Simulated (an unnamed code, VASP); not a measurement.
# Mg2Ge: VASP beside the unnamed code, part 2 of 2

Aim: how closely do two programs agree when they are given the same cell, functional and k mesh? The cell is taken from a series of runs on this material, whose earlier steps may have relaxed, scaled, displaced or heated it; both programs get it as it stands.

VASP 6.6.1 and the unnamed code.

So far: Starting point; VASP: zone-centre phonons, PBEsol.

### 3. The unnamed code: zone-centre phonons, PBEsol

Level of this step: the unnamed code beside VASP: Kohn-Sham DFT, plane waves, PBEsol (unnamed code).

The unnamed code runs on its PAW soft_1 files.

The same cell, functional, mesh and smearing now go to the unnamed code, which takes its cutoff from its data sets.

Input file input.yaml:

```yaml
crystal:
  lattice:
    - [0.0375057004, 3.2080817069, 3.1723664557]
    - [3.2080817069, 0.0375057004, 3.1723664557]
    - [3.2455874073, 3.2455874073, 0.0]
  atoms:
    - { symbol: Mg, position: [0.2491091252, 0.2491091252, 0.2508908748] }
    - { symbol: Mg, position: [0.7508908748, 0.7508908748, 0.7491091252] }
    - { symbol: Ge, position: [0.0, 0.0, 0.0] }
kpoints:
  mp_grid: { grid: [12, 12, 12] }
hamiltonian:
  xc: pbesol
  pseudopotentials: { kind: paw, paw: { folder: soft_1 }, xc_functional: pbe }
scf:
  occupations: { method: gaussian, width: 0.01 }
output:
  eigenvalues: true
phonons:
  method: dfpt
```

Started as:

```bash
> dft run input.yaml --threads 4 --pin off --max-ram 10240MiB --backend cpu --events-out ev --progress --plain --runs-dir out
```

Numbers of over 12 decimals in the logs are rounded to 6 here.

The log of the run:

```text
zone centre: on kpoints.mp_grid the ground state, and the responses unless they are solved on pairs of k-points, stand on 476 of the mesh's 1728 k-points, reduced under 2 symmetry operations, with k and −k counted as one. Each operation leaves every solved displacement unchanged or reverses it
Engine: dft, aarch64-unknown-linux-gnu
Pseudopotentials: kind: paw
Pseudopotential: Mg, paw, valence charge 10, recommended cutoff 420 eV (normal), soft_1/Mg.paw
Pseudopotential: Ge, paw, valence charge 14, recommended cutoff 420 eV (normal), soft_1/Ge.paw
Functional definition: PBEsol
  exchange = pbesol_x
  correlation = pbesol_c
Crystal: 3 atoms, lattice volume = 65.290 Å³
Basis set: ecut = 420 eV, 1271 PW (Γ), exchange–correlation on 64×64×64 points (8 copies of the dense FFT grid, shifted against one another)
Bands: 21, of which v1, the nominal top of the filled ones, is band 17 counted from 1 (16 counted from 0)
Symmetry: 8 space group operations
k-points: 476 of 1728 (irreducible under 2 space group operations, time reversal used)
Non-local potential: Mg, projectors of the file, l = 0: 3, l = 1: 2, l = 2: 1
Non-local potential: Ge, projectors of the file, l = 0: 2, l = 1: 2, l = 2: 3, l = 3: 1
PAW form: soft (Blöchl's): semilocal exchange-correlation on the pseudo side does not see the compensation charge
PAW frozen core: Mg, regenerated for the run's functional, and the local potential with it (the file was generated under x = pbe(κ = 0.804, μ = 0.219515), c = pbe(β = 0.066725))
PAW frozen core: Ge, regenerated for the run's functional, and the local potential with it (the file was generated under x = pbe(κ = 0.804, μ = 0.219515), c = pbe(β = 0.066725))
PAW one-centre angular grid: Mg, 110 points (default); XC on 64 Gauss nodes
PAW one-centre angular grid: Ge, 590 points (default); XC on 64 Gauss nodes
Initial density: superposition of atomic densities (chi_scale 0.1, normalization cell, long waves kept (reshape's long-wave potential 0.00 eV rms))
Initial wavefunctions: pseudopotential atomic-orbital guess
Functional: x = pbesol(κ = 0.804, μ = 0.123457), c = pbesol(β = 0.046)
SCF iter   1: F=—  HF=-8078.540157 eV  |F-HF|=—  |Δ(HF+E_count)|=         —  Δρ=3.23e-2  dr2=5.52e-1  ethr=3.10e-3  ⟨swp⟩=6.1  Hψ=44901  notcnv=0
preconditioner: auto → none  [insulator: Δε(μ)=0.150 eV  Ē_g=7.482 eV  σ=0.010 eV  W_gap=1.00  n_scr=14 (ndim 8)  ℏωp=13.0 eV  f_vac=0.000  D(μ)=0.00/eV (n_scr^D=0)  ε∞_Penn≈4.0]
SCF iter   2: F=—  HF=-8078.445555 eV  |F-HF|=—  |Δ(HF+E_count)|=   9.46e-2  Δρ=1.31e-2  dr2=8.52e-2  ethr=1.62e-3  ⟨swp⟩=2.0  Hψ=19991  notcnv=0
SCF iter   3: F=—  HF=-8078.456552 eV  |F-HF|=—  |Δ(HF+E_count)|=   1.10e-2  Δρ=3.07e-3  dr2=5.30e-3  ethr=2.51e-4  ⟨swp⟩=2.0  Hψ=16186  notcnv=0
SCF iter   4: F=—  HF=-8078.455392 eV  |F-HF|=—  |Δ(HF+E_count)|=   1.16e-3  Δρ=1.34e-3  dr2=4.81e-4  ethr=1.56e-5  ⟨swp⟩=2.5  Hψ=16669  notcnv=0
SCF iter   5: F=—  HF=-8078.455718 eV  |F-HF|=—  |Δ(HF+E_count)|=   3.26e-4  Δρ=2.66e-4  dr2=4.19e-5  ethr=1.41e-6  ⟨swp⟩=2.0  Hψ=16182  notcnv=0
SCF iter   6: F=—  HF=-8078.455704 eV  |F-HF|=—  |Δ(HF+E_count)|=   1.41e-5  Δρ=1.26e-5  dr2=4.22e-8  ethr=1.23e-7  ⟨swp⟩=2.0  Hψ=14288  notcnv=0
SCF iter   7: F=—  HF=-8078.455703 eV  |F-HF|=—  |Δ(HF+E_count)|=   8.33e-7  Δρ=2.39e-6  dr2=1.21e-9  ethr=1.24e-10  ⟨swp⟩=2.0  Hψ=18089  notcnv=0
SCF iter   8: F=—  HF=-8078.455703 eV  |F-HF|=—  |Δ(HF+E_count)|=  9.95e-10  Δρ=1.66e-7  dr2=1.53e-11  ethr=3.56e-12  ⟨swp⟩=2.0  Hψ=14088  notcnv=0
SCF iter   9: F=-8078.455703 eV  HF=-8078.455703 eV  |F-HF|=0.00e0  |Δ(HF+E_count)|=  9.09e-12  Δρ=3.05e-8  dr2=3.20e-13  ethr=1.00e-12  ⟨swp⟩=5.3  Hψ=40796  notcnv=0
the search or the solves at the SCF's close seem to have found levels that the self-consistency loop had missed (the run counts 1). By its estimate they hold under 1e-12 electrons; where the run keeps them, the occupations were computed again with them
SCF 1 converged in 9 iterations: F = -8078.455703 eV  dr2 = 3.20e-13
  greatest PAW one-centre occupation: 1.000 electrons in one spin orbital (limit 2), on the Mg atom at site 1 (counted from 0), in its partial waves of l = 0
DFPT response loops at Γ: preconditioner auto → Kerker (q_TF=auto, 2.447 Å⁻¹) (partly filled bands, converged f_vac=0.023); β = 1.00, the filter's whole step (`scf.mixing.beta` (0.50) is not read by the response loops under this deck's `scf.mixing.preconditioner`; to damp them name `kerker` or `kerker_dos`, under which they read `scf.mixing.beta`, and type it under 1.00, their step now; both keys bind the ground state too); Broyden in place of MSR1
SCF converged after 9 iterations
Free energy (F): -8078.455703 eV
Harris-Foulkes:  -8078.455703 eV  (|F-HF|=0.00e0)
Internal energy: -8078.455700 eV  (E = F + TS)
E sigma→0 (E₀):  -8078.455702 eV
Entropy (-TS):   -0.000003 eV (-0.001 meV/atom)
Fermi energy:    6.771506 eV
--- Per-component energies (eV) ---
  E_band       = -854.398019
  E_kinetic    = 233.276266
  E_local      = -5714.030956  (includes V_loc(G=0)·N_el)
  E_nonlocal   = 610.511551
  E_hartree    = 2263.231812
  E_xc         = -123.815123
  E_vxc        = -133.554717  (∫ρ·V_xc dr)
  E_paw        = -2552.329468  (= ΣΔE_a)
  E_vpaw       = -377.063468  (= ΣTr[D̂ρ^β])
  E_aug_tail   = -0.000292  (compensation charges beyond the density's cutoff)
  E_ewald      = -2796.335153
  E_core_change = 1.035662  (= ΣΔE_core)
  E_smearing   = -0.000003  (= −TS)
  E_closure    = 0.000000  (closes the sum)
  Σ components = -8078.455703   (vs F -8078.455703, Δ=0.00e0)
--- Band table (eV; the first three rows and the last of 476) ---
  k-point 0: bands = [... 13 lower, -2.9995, 6.6590, 6.7630, 6.7800, 7.6783, 9.4330, 9.5230, 9.7109]
  k-point 1: bands = [... 13 lower, -2.9427, 5.8924, 6.6615, 6.7045, 8.2141, 9.6034, 9.6379, 9.8407]
  k-point 2: bands = [... 13 lower, -2.7771, 4.7570, 6.5002, 6.5273, 8.3564, 9.8857, 10.0748, 10.4007]
  k-point 475: bands = [... 13 lower, -1.3029, 2.2818, 4.5878, 4.8017, 6.7498, 7.2602, 14.5195, 14.5872]
--- Phonons (Γ-DFPT): 4 representative perturbations + reference, on 476 of 1728 k-points (Σ response iterations 12) ---
  k mesh reduced under 2 symmetry operations, with k and −k counted as one. Each operation leaves every solved displacement unchanged or reverses it
  ASR residual: 3.049e-5 → 0.000e0 eV/Å²; symmetrization residual: 4.742e-6 eV/Å²
  ASR residual per site (eV/Å²): 3.05e-5 3.05e-5 7.36e-6
  Γ frequencies (cm⁻¹): 0.00 0.00 0.00 200.81 210.84 220.35 244.83 245.97 256.90
  non-analytic LO–TO correction: not included (Born effective charges unavailable; polar crystals: no LO–TO splitting at Γ)
```

Wall time 73 s (4 threads of Arm Neoverse V1, shared host); peak memory 1.8 GiB.

### 4. Differences

Known differences besides the potentials themselves: the data sets hold 34 valence electrons in the unnamed code (on its PAW soft_1 files) and 18 in VASP; the cutoff is 420 eV in the unnamed code and 600 eV in VASP; the unnamed code makes its cores anew for this functional, VASP keeps those of its PBE data sets. Total energies have different zeros and are not compared.

Both answers:

```
             quantity  unnamed  VASP  difference
optical mode 1 (cm⁻¹)   200.8  201.2     -0.21 %
optical mode 2 (cm⁻¹)   210.8  211.2     -0.18 %
optical mode 3 (cm⁻¹)   220.3  220.6     -0.11 %
optical mode 4 (cm⁻¹)   244.8  245.0     -0.09 %
optical mode 5 (cm⁻¹)   246.0  248.6     -1.07 %
optical mode 6 (cm⁻¹)   256.9  257.2     -0.11 %
```

Modes are paired by rising frequency, not by their patterns, so a pair may set unlike modes beside each other; they are those without the splitting of longitudinal modes.

### 5. What came out

```json
{
  "r.m.s. difference of the optical zone-centre modes, each program's sorted by frequency (zone-centre phonons, PBEsol)": "1.1 cm⁻¹",
  "difference in optical mode 5 (zone-centre phonons, PBEsol)": "-1.1 %"
}
```

In words: The r.m.s. difference of the optical zone-centre modes, each program's sorted by frequency is 1.1 cm⁻¹ (zone-centre phonons, PBEsol). The data sets hold unlike numbers of valence electrons (34 in the unnamed code and 18 in VASP), so part of the differences may come from the potentials. Among the rows given in per cent, the largest difference of the zone-centre phonons, PBEsol pair is in optical mode 5, -1.1 %. Such differences can come from data sets, numerical settings and the points named under the comparisons, not from the functional's error against experiment.

[Lines on the potential files, build, host, timing and source positions are cut from VASP's logs without a mark.]

[Logs are printed without paths, hosts, clocks, repeated set-up lines and the standing remarks that a program may print on its own settings, such as how far it seeks lower states.]

[Hosts, paths, dates, database ids (printed as entryN), source tags and the programs' standing remarks are cut or masked in the printed files.]

[VASP runs that did not converge can be left out without a line of their own.]
